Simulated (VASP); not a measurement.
# KMnF3 (Pm-3m) in VASP: a series of runs, part 2 of 2

VASP 6.6.1.

### 3 Single point, PBEsol+U, collinear spin, typed start

Input file INCAR:

```
ALGO = Normal ; EDIFF = 1E-7
ENCUT = 520 ; GGA = PS
ISIF = 2 ; ISMEAR = -1
ISPIN = 2 ; LASPH = T
LCHARG = T ; LDAU = T
LDAUJ = 0 0 0 ; LDAUL = -1 -1 2
LDAUPRINT = 1 ; LDAUTYPE = 2
LDAUU = 0 0 4.3 ; LELF = T
LMAXMIX = 4 ; LORBIT = 11
LREAL = F ; LVHAR = T
LWAVE = F ; MAGMOM = 0 0 0 0 4.5
NBANDS = 34 ; NELM = 150
PREC = Accurate ; SIGMA = 0.1
```

Input file KPOINTS:

```
k-points
0
Gamma
  5 5 5
```

Input file POSCAR:

```
KMnF3
1.0
    4.1893000000      0.0000000000      0.0000000000
    0.0000000000      4.1893000000      0.0000000000
    0.0000000000      0.0000000000      4.1893000000
F K Mn
3 1 1
Direct
    0.5000000000      0.0000000000      0.0000000000
    0.0000000000      0.5000000000      0.0000000000
    0.0000000000      0.0000000000      0.5000000000
    0.5000000000      0.5000000000      0.5000000000
    0.0000000000      0.0000000000      0.0000000000
```

Potentials or basis: VASP PAW PBE potentials, release 64 (F, K_sv, Mn_pv).

Started as:

```console
> cat potpaw_PBE.64/F/POTCAR potpaw_PBE.64/K_sv/POTCAR potpaw_PBE.64/Mn_pv/POTCAR > POTCAR
> mpirun -np 1 vasp_std > vasp.out
```

OUTCAR:

```text
EDIFF = 1E-7
   ENCUT = 520
   GGA = PS
   ISIF = 2
   ISMEAR = -1
   ISPIN = 2
   LASPH = T
   LORBIT = 11
   LREAL = F
   NELM = 150
   PREC = Accurate

 ion  position               nearest neighbor table
   1  0.500  0.000  0.000-   5 2.09   5 2.09
   2  0.000  0.500  0.000-   5 2.09   5 2.09
   3  0.000  0.000  0.500-   5 2.09   5 2.09
   4  0.500  0.500  0.500-
   5  0.000  0.000  0.000-   1 2.09   2 2.09   3 2.09   3 2.09   2 2.09   1 2.09

  LATTYP: Found a simple cubic cell.
 ALAT       =     4.1893000000

  Lattice vectors:

 A1 = (   4.1893000000,   0.0000000000,   0.0000000000)
 A2 = (   0.0000000000,   4.1893000000,   0.0000000000)
 A3 = (   0.0000000000,   0.0000000000,   4.1893000000)

Analysis of symmetry for initial positions (statically):
=====================================================================
 Subroutine PRICEL returns:
 Original cell was already a primitive cell.

 Routine SETGRP: Setting up the symmetry group for a
 simple cubic supercell.

 Subroutine GETGRP returns: Found 48 space group operations
 (whereof 48 operations were pure point group operations)
 out of a pool of 48 trial point group operations.

The static configuration has the point symmetry O_h .

Analysis of symmetry for dynamics (positions and initial velocities):
=====================================================================
 Subroutine PRICEL returns:
 Original cell was already a primitive cell.

 Routine SETGRP: Setting up the symmetry group for a
 simple cubic supercell.

 Subroutine GETGRP returns: Found 48 space group operations
 (whereof 48 operations were pure point group operations)
 out of a pool of 48 trial point group operations.

The dynamic configuration has the point symmetry O_h .

Analysis of structural, dynamic, and magnetic symmetry:
=====================================================================
 Subroutine PRICEL returns:
 Original cell was already a primitive cell.

 Routine SETGRP: Setting up the symmetry group for a
 simple cubic supercell.

 Subroutine GETGRP returns: Found 48 space group operations
 (whereof 48 operations were pure point group operations)
 out of a pool of 48 trial point group operations.

The overall configuration has the point symmetry O_h .

 Subroutine INISYM returns: Found 48 space group operations
 (whereof 48 operations are pure point group operations),
 and found     1 'primitive' translations

----------------------------------------------------------------------------------------

                                     Primitive cell

  volume of cell :      73.5232

  direct lattice vectors                    reciprocal lattice vectors
[... 131 lines left out ...]

spin component  2

  0.0163  0.0000 -0.0000  0.0000 -0.0000
  0.0000  0.0163 -0.0000  0.0000 -0.0000
 -0.0000 -0.0000  0.0636  0.0000  0.0000
  0.0000  0.0000  0.0000  0.0163 -0.0000
 -0.0000 -0.0000  0.0000 -0.0000  0.0636

 occupancies and eigenvectors

  o =  0.0163  v =  0.0000  0.0000  0.0000  0.0000  0.0000  0.0000  1.0000  0.0000  0.0000  0.0000      0.0000  0.0000  0.0000  0.0000  0.0000  0.0000  0.0000  0.0000  0.0000  0.0000
  o =  0.0163  v =  0.0000  0.0000  0.0000  0.0000  0.0000  0.0000  0.0000  0.0000 -1.0000 -0.0000      0.0000  0.0000  0.0000  0.0000  0.0000  0.0000  0.0000  0.0000  0.0000  0.0000
  o =  0.0163  v =  0.0000  0.0000  0.0000  0.0000  0.0000  1.0000  0.0000  0.0000  0.0000  0.0000      0.0000  0.0000  0.0000  0.0000  0.0000  0.0000  0.0000  0.0000  0.0000  0.0000
  o =  0.0636  v =  0.0000  0.0000  0.0000  0.0000  0.0000  0.0000 -0.0000 -1.0000 -0.0000  0.0069      0.0000  0.0000  0.0000  0.0000  0.0000  0.0000  0.0000  0.0000  0.0000  0.0000
  o =  0.0636  v =  0.0000  0.0000  0.0000  0.0000  0.0000  0.0000 -0.0000  0.0069 -0.0000  1.0000      0.0000  0.0000  0.0000  0.0000  0.0000  0.0000  0.0000  0.0000  0.0000  0.0000
  o =  0.9472  v =  1.0000  0.0000  0.0000  0.0000  0.0000  0.0000  0.0000  0.0000  0.0000  0.0000      0.0000  0.0000  0.0000  0.0000  0.0000  0.0000  0.0000  0.0000  0.0000  0.0000
  o =  0.9472  v =  0.0000 -0.0743  0.0000  0.9972  0.0000  0.0000  0.0000  0.0000  0.0000  0.0000      0.0000  0.0000  0.0000  0.0000  0.0000  0.0000  0.0000  0.0000  0.0000  0.0000
  o =  0.9472  v =  0.0000 -0.9972 -0.0000 -0.0743 -0.0000  0.0000  0.0000  0.0000  0.0000  0.0000      0.0000  0.0000  0.0000  0.0000  0.0000  0.0000  0.0000  0.0000  0.0000  0.0000
  o =  0.9875  v =  0.0000 -0.0000  0.0058 -0.0000  1.0000  0.0000  0.0000  0.0000  0.0000  0.0000      0.0000  0.0000  0.0000  0.0000  0.0000  0.0000  0.0000  0.0000  0.0000  0.0000
  o =  0.9875  v =  0.0000  0.0000 -1.0000  0.0000  0.0058  0.0000  0.0000  0.0000  0.0000  0.0000      0.0000  0.0000  0.0000  0.0000  0.0000  0.0000  0.0000  0.0000  0.0000  0.0000

 number of electron      42.9999947 magnetization       4.9999980

 Free energy of the ion-electron system (eV)
  ---------------------------------------------------
  ext. energy  EPLUGINS =         0.00000000
  ---------------------------------------------------
  free energy    TOTEN  =       -28.39117917 eV

  energy without entropy =      -28.39117896  energy(sigma->0) =      -28.39117906

 E-fermi :   2.9980     XC(G=0):  -9.6534

 val. band max:        1.4449990503   @ k =   0.4000   0.4000   0.0000
 cond. band min:       4.1611069153   @ k =   0.0000   0.0000   0.0000
 fundamental gap:      2.7161078650
 Fermi energy:         2.9979681708

 spin component 1

 k-point     1 :       0.0000    0.0000    0.0000
  band No.  band energies     occupation
      1     -47.1557      1.00000
      2     -47.1557      1.00000
      3     -47.1557      1.00000
      4     -27.5017      1.00000
      5     -21.4610      1.00000
      6     -21.0524      1.00000
[... 349 lines left out ...]
     32      12.2341      0.00000
     33      12.7212      0.00000
 Fermi energy:         2.9979681708

 spin component 2

 k-point     1 :       0.0000    0.0000    0.0000
  band No.  band energies     occupation
      1     -42.1747      1.00000
      2     -42.1747      1.00000
      3     -42.1747      1.00000
      4     -27.5016      1.00000
      5     -21.3407      1.00000
      6     -20.8892      1.00000
[... 349 lines left out ...]
     32      12.5969      0.00000
     33      12.9653      0.00000
 [bands above 33 left out]

------------------------ aborting loop because EDIFF is reached ----------------------------------------

  FORCE on cell =-STRESS in cart. coord.  units (eV):
  Direction    XX          YY          ZZ          XY          YZ          ZX
  --------------------------------------------------------------------------------------
  -------------------------------------------------------------------------------------
  Total        0.1497775      0.1497775      0.1497775     -0.0000000      0.0000000     -0.0000000
  in kB        3.2638700      3.2638700      3.2638700     -0.0000000      0.0000000     -0.0000000
  external PRESSURE =       3.2638700 kB  Pullay stress =       0.0000000 kB

 VOLUME and BASIS-vectors are now :
 -----------------------------------------------------------------------------
  energy-cutoff  :      520.00
  volume of cell :       73.52
      direct lattice vectors                 reciprocal lattice vectors
     4.189300000  0.000000000  0.000000000     0.238703363  0.000000000  0.000000000
     0.000000000  4.189300000  0.000000000     0.000000000  0.238703363  0.000000000
     0.000000000  0.000000000  4.189300000     0.000000000  0.000000000  0.238703363

 POSITION                                       TOTAL-FORCE (eV/Angst)
 -----------------------------------------------------------------------------------
      2.09465      0.00000      0.00000         0.000000      0.000000      0.000000
      0.00000      2.09465      0.00000         0.000000      0.000000      0.000000
      0.00000      0.00000      2.09465         0.000000      0.000000      0.000000
      2.09465      2.09465      2.09465         0.000000      0.000000      0.000000
      0.00000      0.00000      0.00000         0.000000      0.000000      0.000000
 -----------------------------------------------------------------------------------
    total drift:                                0.000000      0.000000     -0.000000

  FREE ENERGIE OF THE ION-ELECTRON SYSTEM (eV)
  ---------------------------------------------------
  free  energy   TOTEN  =       -28.3911791685 eV

  energy  without entropy=      -28.3911789578  energy(sigma->0) =      -28.39117906

 total charge

# of ion       s       p       d       tot
------------------------------------------
    1        1.730   4.358   0.000   6.088
    2        1.730   4.358   0.000   6.088
    3        1.730   4.358   0.000   6.088
    4        1.951   5.569   0.019   7.539
    5        0.180   6.170   4.972  11.322
--------------------------------------------------
tot          7.321  24.813   4.991  37.125

 magnetization (x)

# of ion       s       p       d       tot
------------------------------------------
    1        0.005   0.036   0.000   0.041
    2        0.005   0.036   0.000   0.041
    3        0.005   0.036   0.000   0.041
    4       -0.000   0.000  -0.000   0.000
    5        0.025   0.025   4.630   4.681
--------------------------------------------------
tot          0.040   0.134   4.630   4.804
```

It took 49 s on 1 thread of Intel Xeon Platinum 8488C (Sapphire Rapids), shared host; peak memory 0.21 GiB.

Results:

| Property | Result |
| --- | --- |
| Free energy | -28.3912 eV |
| Pressure | 0.3 GPa |
| Band gap on the k mesh | 2.72 eV, indirect (least direct gap 5.17 eV) |
| Net moment | 5.00 μB per cell |
| Site moments | F +0.04; K +0.00; Mn +4.68 μB |
| Valence electrons inside the program's atomic spheres | F 6.09; K 7.54; Mn 11.32 |

Eigenvalues of the final occupation matrices:
```tsv
site	spin	trace	eigenvalues
site 5 d	1	4.82	0.95 0.95 0.95 0.99 0.99
site 5 d	2	0.18	0.02 0.02 0.02 0.06 0.06
```

Caveat: the PAW data sets were made with another functional, which shifts forces and pressure a little; an odd mesh through Γ misses points on the zone boundary, where band edges often lie; a cell with one magnetic atom can't hold antiferromagnetic order, which such compounds often take.

### 4 Single point, PBEsol+U, collinear spin, typed start

Input file INCAR:

```
SYSTEM = KMnF3
  ALGO = Normal
  EDIFF = 1E-7
  ENCUT = 520
  GGA = PS
  ISIF = 2
  ISMEAR = -5
  ISPIN = 2
  LASPH = .TRUE.
  LCHARG = .FALSE.
  LDAU = .TRUE.
  LDAUJ = 0 0 0
  LDAUL = -1 -1 2
  LDAUPRINT = 1
  LDAUTYPE = 2
  LDAUU = 0 0 4.3
  LMAXMIX = 4
  LORBIT = 11
  LREAL = .FALSE.
  LWAVE = .FALSE.
  MAGMOM = 0 0 0 0 4.5
  NBANDS = 34
  NELM = 150
  PREC = Accurate
  SIGMA = 0.1
```

Input file KPOINTS:

```
k-points
0
G
  5 5 5
  0 0 0
```

POSCAR is that of step 3.

Started as:

```console
> cat potpaw_PBE.64/F/POTCAR potpaw_PBE.64/K_sv/POTCAR potpaw_PBE.64/Mn_pv/POTCAR > POTCAR
> mpirun -np 1 vasp_std > vasp.out
```

Run time: 42 s. Hardware: 1 thread of Intel Xeon Platinum 8488C (Sapphire Rapids), shared host; peak memory 0.22 GiB.

The run converged. Its results:

- Free energy: -28.3912 eV
- Pressure: 0.3 GPa
- Band gap on the k mesh: 2.72 eV, indirect (least direct gap 5.17 eV)
- Net moment: 5.00 μB per cell
- Site moments: F +0.04; K +0.00; Mn +4.68 μB
- Valence electrons inside the program's atomic spheres: F 6.09; K 7.54; Mn 11.32

Levels at points of the mesh, in eV from the valence-band top:
Spin up:
```csv
k point,band 22,band 23,band 24,band 25,band 26,band 27
"(0.00, 0.00, 0.00)",-2.98,-2.53,-2.53,2.72,6.63,6.63
```
Spin down:
```csv
k point,band 17,band 18,band 19,band 20,band 21,band 22
"(0.00, 0.00, 0.00)",-3.47,-3.47,-3.47,3.29,4.82,4.82
```

Eigenvalues of the final occupation matrices:
| site | spin | trace | eigenvalues |
| --- | --- | --- | --- |
| site 5 d | 1 | 4.82 | 0.95 0.95 0.95 0.99 0.99 |
| site 5 d | 2 | 0.18 | 0.02 0.02 0.02 0.06 0.06 |

Caveat: the PAW data sets were made with another functional, which shifts forces and pressure a little; an odd mesh through Γ misses points on the zone boundary, where band edges often lie; a cell with one magnetic atom can't hold antiferromagnetic order, which such compounds often take. The state reached can hang on the start; a lower one may exist.
